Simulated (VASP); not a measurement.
# ZrOs (Pm-3m) in VASP: single point with r2SCAN

Aim: the single point of ZrOs with r2SCAN.

Everything below comes from runs of VASP 6.6.1. Logs are shortened: lines on timing, memory, paths and dates and some standing lists are left out, and cuts for length are marked.

## (1) Starting point

It takes space group Pm-3m (No. 221, cubic). The conventional cell has a = 3.273 Å, b = 3.273 Å, c = 3.273 Å, α = 90.00°, β = 90.00°, γ = 90.00°. Zr (site symmetry m-3m) has 8 Os at 2.83 Å as nearest neighbours. Os (site symmetry m-3m) is surrounded by 8 Zr at 2.83 Å.

## (2) Single point, r2SCAN

Contents of POSCAR:

```
ZrOs
1.0
    3.2729289375      0.0000000000      0.0000000000
    0.0000000000      3.2729289375      0.0000000000
    0.0000000000      0.0000000000      3.2729289375
Zr Os
1 1
Direct
    0.5000000000      0.5000000000      0.5000000000
    0.0000000000      0.0000000000      0.0000000000
```

Contents of INCAR.step1:

```
SYSTEM = ZrOs
  PREC = Accurate
  ENCUT = 520
  ISMEAR = 0
  SIGMA = 0.1
  LREAL = .False.
  LASPH = .True.
  NELM = 60
  NBANDS = 17
  GGA = PE
  ALGO = Normal
  EDIFF = 1E-4
  LWAVE = .True.
  LCHARG = .False.
```

Contents of INCAR.step2:

```
SYSTEM = ZrOs
  PREC = Accurate
  ENCUT = 520
  EDIFF = 1E-6
  ISMEAR = 0
  SIGMA = 0.1
  LREAL = .False.
  LASPH = .True.
  NELM = 60
  ALGO = Normal
  ISIF = 2
  LWAVE = .False.
  LCHARG = .False.
  METAGGA = R2SCAN
  LMIXTAU = .True.
  NBANDS = 17
  ISTART = 1
```

Contents of KPOINTS:

```
Automatic mesh
0
Gamma
  14 14 14
  0 0 0
```

Potentials or basis: VASP PAW PBE potentials, release 64 (Zr_sv, Os).

Started as:

```
$ cat potpaw_PBE.64/Zr_sv/POTCAR potpaw_PBE.64/Os/POTCAR > POTCAR
$ cp INCAR.step1 INCAR
$ mpirun -np 1 vasp_std > vasp.out
$ cp INCAR.step2 INCAR
$ mpirun -np 1 vasp_std > vasp.out
```

OUTCAR:

```text
SYSTEM = ZrOs
   PREC = Accurate
   ENCUT = 520
   EDIFF = 1E-6
   ISMEAR = 0
   LREAL = .False.
   LASPH = .True.
   NELM = 60
   ISIF = 2
   METAGGA = R2SCAN
   ISTART = 1

 ion  position               nearest neighbor table
   1  0.500  0.500  0.500-   2 2.83   2 2.83   2 2.83   2 2.83   2 2.83   2 2.83   2 2.83   2 2.83

   2  0.000  0.000  0.000-   1 2.83   1 2.83   1 2.83   1 2.83   1 2.83   1 2.83   1 2.83   1 2.83

  LATTYP: Found a simple cubic cell.
 ALAT       =     3.2729289375

  Lattice vectors:

 A1 = (   3.2729289375,   0.0000000000,   0.0000000000)
 A2 = (   0.0000000000,   3.2729289375,   0.0000000000)
 A3 = (   0.0000000000,   0.0000000000,   3.2729289375)

Analysis of symmetry for initial positions (statically):
=====================================================================
 Subroutine PRICEL returns:
 Original cell was already a primitive cell.

 Routine SETGRP: Setting up the symmetry group for a
 simple cubic supercell.

 Subroutine GETGRP returns: Found 48 space group operations
 (whereof 48 operations were pure point group operations)
 out of a pool of 48 trial point group operations.

The static configuration has the point symmetry O_h .

Analysis of symmetry for dynamics (positions and initial velocities):
=====================================================================
 Subroutine PRICEL returns:
 Original cell was already a primitive cell.

 Routine SETGRP: Setting up the symmetry group for a
 simple cubic supercell.

 Subroutine GETGRP returns: Found 48 space group operations
 (whereof 48 operations were pure point group operations)
 out of a pool of 48 trial point group operations.

The dynamic configuration has the point symmetry O_h .

 Subroutine INISYM returns: Found 48 space group operations
 (whereof 48 operations are pure point group operations),
 and found     1 'primitive' translations

----------------------------------------------------------------------------------------

                                     Primitive cell

  volume of cell :      35.0598

  direct lattice vectors                    reciprocal lattice vectors
     3.272928938  0.000000000  0.000000000     0.305536728  0.000000000  0.000000000
     0.000000000  3.272928938  0.000000000     0.000000000  0.305536728  0.000000000
     0.000000000  0.000000000  3.272928938     0.000000000  0.000000000  0.305536728

  length of vectors
     3.272928938  3.272928938  3.272928938     0.305536728  0.305536728  0.305536728

  position of ions in fractional coordinates (direct lattice)
     0.500000000  0.500000000  0.500000000
     0.000000000  0.000000000  0.000000000

  ion indices of the primitive-cell ions
   primitive index   ion index
                 1           1
                 2           2

----------------------------------------------------------------------------------------

 KPOINTS: Automatic mesh

Automatic generation of k-mesh.
 Grid dimensions read from file:
 generate k-points for:   14   14   14

 Generating k-lattice:

  Cartesian coordinates                     Fractional coordinates (reciprocal lattice)
     0.021824052  0.000000000  0.000000000     0.071428571  0.000000000  0.000000000
     0.000000000  0.021824052  0.000000000     0.000000000  0.071428571  0.000000000
     0.000000000  0.000000000  0.021824052     0.000000000  0.000000000  0.071428571

  Length of vectors
     0.021824052  0.021824052  0.021824052

  Shift w.r.t. Gamma in fractional coordinates (k-lattice)
     0.000000000  0.000000000  0.000000000

 Subroutine IBZKPT returns following result:
 ===========================================

 Found    120 irreducible k-points:

 Following reciprocal coordinates:
            Coordinates               Weight
  0.000000  0.000000  0.000000      1.000000
  0.071429  0.000000  0.000000      6.000000
  0.142857  0.000000  0.000000      6.000000
  0.214286  0.000000  0.000000      6.000000
  0.285714  0.000000  0.000000      6.000000
  0.357143  0.000000  0.000000      6.000000
[... 16 lines left out ...]
  0.285714  0.214286  0.000000     24.000000
  0.357143  0.214286  0.000000     24.000000
 [... further k-points ...]
   k-points           NKPTS =    120   k-points in BZ     NKDIM =    120   number of bands    NBANDS=     17
   number of dos      NEDOS =    301   number of ions     NIONS =      2
   total plane-waves  NPLWV =  13824
   dimension x,y,z NGX =    24 NGY =   24 NGZ =   24
   dimension x,y,z NGXF=    48 NGYF=   48 NGZF=   48
   ions per type =               1   1
   NGX,Y,Z   is equivalent  to a cutoff of  12.19, 12.19, 12.19 a.u.
   NGXF,Y,Z  is equivalent  to a cutoff of  24.38, 24.38, 24.38 a.u.
 SYSTEM =  ZrOs
   PREC   = accura    normal or accurate (medium, high low for compatibility)
   ISTART =      1    job   : 0-new  1-cont  2-samecut
   ICHARG =      0    charge: 1-file 2-atom 10-const
   ISPIN  =      1    spin polarized calculation?
   LNONCOLLINEAR =      F non collinear calculations
   LSORBIT =      F    spin-orbit coupling
   LASPH  =      T    aspherical Exc in radial PAW
   ENCUT  =  520.0 eV  38.22 Ry    6.18 a.u.   6.09  6.09  6.09*2*pi/ulx,y,z
   NELM   =     60;   NELMIN=  2; NELMDL=  0     # of ELM steps
   EDIFF  = 0.1E-05   stopping-criterion for ELM
   LREAL  =      F    real-space projection
   EDIFFG = 0.1E-04   stopping-criterion for IOM
   NSW    =      0    number of steps for IOM
   IBRION =     -1    ionic relax: 0-MD 1-quasi-New 2-CG
   NFREE  =      0    steps in history (QN), initial steepest desc. (CG)
   ISIF   =      2    stress and relaxation
   ISYM   =      2    0-nonsym 1-usesym 2-fastsym
   POTIM  = 0.5000    time-step for ionic-motion
   TEBEG  =    0.0;   TEEND  =   0.0 temperature during run
   PSTRESS=    0.0 pullay stress
   NELECT =      20.0000    total number of electrons
   NUPDOWN=      -1.0000    fix difference up-down
   EMIN   =  10.00;   EMAX   =-10.00  energy-range for DOS
   EFERMI =   0.00;   METHOD = LEGACY
   ISMEAR =     0;   SIGMA  =   0.10  broadening in eV -4-tet -1-fermi 0-gaus
   EFERMI_NEDOS =   21; number of points for ismear=-14 and -15
   IALGO  =     38    algorithm
   IMIX   =      4    mixing-type and parameters
     AMIX     =   0.40;   BMIX     =  1.00
     AMIX_MAG =   1.60;   BMIX_MAG =  1.00
  volume/ion in A,a.u.               =      17.53       118.30
  Fermi-wavevector in a.u.,A,eV,Ry     =   1.357735  2.565747 25.081572  1.843444
  Thomas-Fermi vector in A             =   2.484628
   LORBIT       =      0    0 simple, 1 ext, 2 COOP (PROOUT), +10 PAW based schemes
   METAGGA = R2SCAN    functional components
   LHFCALC =     F    Hartree Fock is set to
   AEXX    =    0.0000 exact exchange contribution
   IVDW    =     0    specifies the selected vdW correction
   LEPSILON=     F    determine dielectric tensor
   LRPA    =     F    only Hartree local field effects (RPA)
 non-spin polarized calculation
 Gauss-broadening in eV      SIGMA  =   0.10
  energy-cutoff  :      520.00
  volume of cell :       35.06
 maximum number of plane-waves:       968
   NGX = 13   NGY = 13   NGZ = 13

 number of electron      20.0000000 magnetization

 Free energy of the ion-electron system (eV)
  ---------------------------------------------------
  ext. energy  EPLUGINS =         0.00000000
  ---------------------------------------------------
  free energy    TOTEN  =       -77.08623703 eV

  energy without entropy =      -77.08448427  energy(sigma->0) =      -77.08536065

 E-fermi :   9.7096     XC(G=0): -13.6571

 val. band max:        9.6966721252   @ k =   0.3571   0.0714   0.0000
 cond. band min:       9.7172385747   @ k =   0.5000   0.1429   0.0000
 fundamental gap:      0.0205664495
 Fermi energy:         9.7095970794

 k-point     1 :       0.0000    0.0000    0.0000
  band No.  band energies     occupation
      1     -40.8681      2.00000
      2     -18.0166      2.00000
      3     -18.0166      2.00000
      4     -18.0166      2.00000
      5       1.3003      2.00000
      6       4.3863      2.00000
[... 9 lines left out ...]
     16      18.0220      0.00000
     17      18.0220      0.00000

 k-point     2 :       0.0714    0.0000    0.0000
  band No.  band energies     occupation
      1     -40.8658      2.00000
      2     -18.0436      2.00000
      3     -18.0156      2.00000
      4     -18.0156      2.00000
      5       1.4162      2.00000
      6       4.4408      2.00000
[... 9 lines left out ...]
     16      17.6655      0.00000
     17      18.6350      0.00000

 k-point     3 :       0.1429    0.0000    0.0000
  band No.  band energies     occupation
      1     -40.8593      2.00000
      2     -18.1186      2.00000
      3     -18.0127      2.00000
      4     -18.0127      2.00000
      5       1.7547      2.00000
      6       4.6021      2.00000
[... 9 lines left out ...]
     16      16.8080      0.00000
     17      19.9267      0.00000

 k-point     4 :       0.2143    0.0000    0.0000
  band No.  band energies     occupation
      1     -40.8499      2.00000
      2     -18.2253      2.00000
      3     -18.0086      2.00000
      4     -18.0086      2.00000
      5       2.2892      2.00000
      6       4.8634      2.00000
[... 9 lines left out ...]
     16      15.8607      0.00000
     17      21.4630      0.00000
[... 343 lines left out ...]
      1     -40.8336      2.00000
      2     -18.2245      2.00000
      3     -18.1787      2.00000
      4     -17.9950      2.00000
      5       3.0377      2.00000
      6       5.2088      2.00000
[... 9 lines left out ...]
     16      17.2714      0.00000
     17      19.7158      0.00000

 k-point    23 :       0.2857    0.2143    0.0000
  band No.  band energies     occupation
      1     -40.8242      2.00000
      2     -18.3134      2.00000
      3     -18.1840      2.00000
      4     -17.9872      2.00000
      5       3.5002      2.00000
      6       5.3456      2.00000
[... 9 lines left out ...]
     16      16.5999      0.00000
     17      20.3636      0.00000

 k-point    24 :       0.3571    0.2143    0.0000
  band No.  band energies     occupation
      1     -40.8157      2.00000
      2     -18.4060      2.00000
      3     -18.1745      2.00000
      4     -17.9802      2.00000
      5       3.9516      2.00000
      6       5.4214      2.00000
[... 9 lines left out ...]
     16      15.9102      0.00000
     17      21.2530      0.00000

 [... further k-points ...]
[... 5 lines left out ...]
  --------------------------------------------------------------------------------------
  -------------------------------------------------------------------------------------
  Total        0.0135710      0.0135710      0.0135710     -0.0000000     -0.0000000      0.0000000
  in kB        0.6201722      0.6201722      0.6201722     -0.0000000     -0.0000000      0.0000000
  external PRESSURE =       0.6201722 kB  Pullay stress =       0.0000000 kB

 VOLUME and BASIS-vectors are now :
 -----------------------------------------------------------------------------
  energy-cutoff  :      520.00
  volume of cell :       35.06
      direct lattice vectors                 reciprocal lattice vectors
     3.272928938  0.000000000  0.000000000     0.305536728  0.000000000  0.000000000
     0.000000000  3.272928938  0.000000000     0.000000000  0.305536728  0.000000000
     0.000000000  0.000000000  3.272928938     0.000000000  0.000000000  0.305536728

 POSITION                                       TOTAL-FORCE (eV/Angst)
 -----------------------------------------------------------------------------------
      1.63646      1.63646      1.63646         0.000000      0.000000      0.000000
      0.00000      0.00000      0.00000         0.000000      0.000000      0.000000
 -----------------------------------------------------------------------------------
    total drift:                                0.000000     -0.000000     -0.000000

  FREE ENERGIE OF THE ION-ELECTRON SYSTEM (eV)
  ---------------------------------------------------
  free  energy   TOTEN  =       -77.0862370311 eV

  energy  without entropy=      -77.0844842748  energy(sigma->0) =      -77.08536065
```

Wall time 5.4 min (1 thread of AMD EPYC, shared host); peak memory 0.17 GiB.

What came out:

- Free energy: -77.0862 eV
- Pressure: 0.1 GPa
- Band gap on the k mesh: none (metal or under the smearing width)

Caveat: the PAW data sets were made with another functional, which shifts forces and pressure a little.
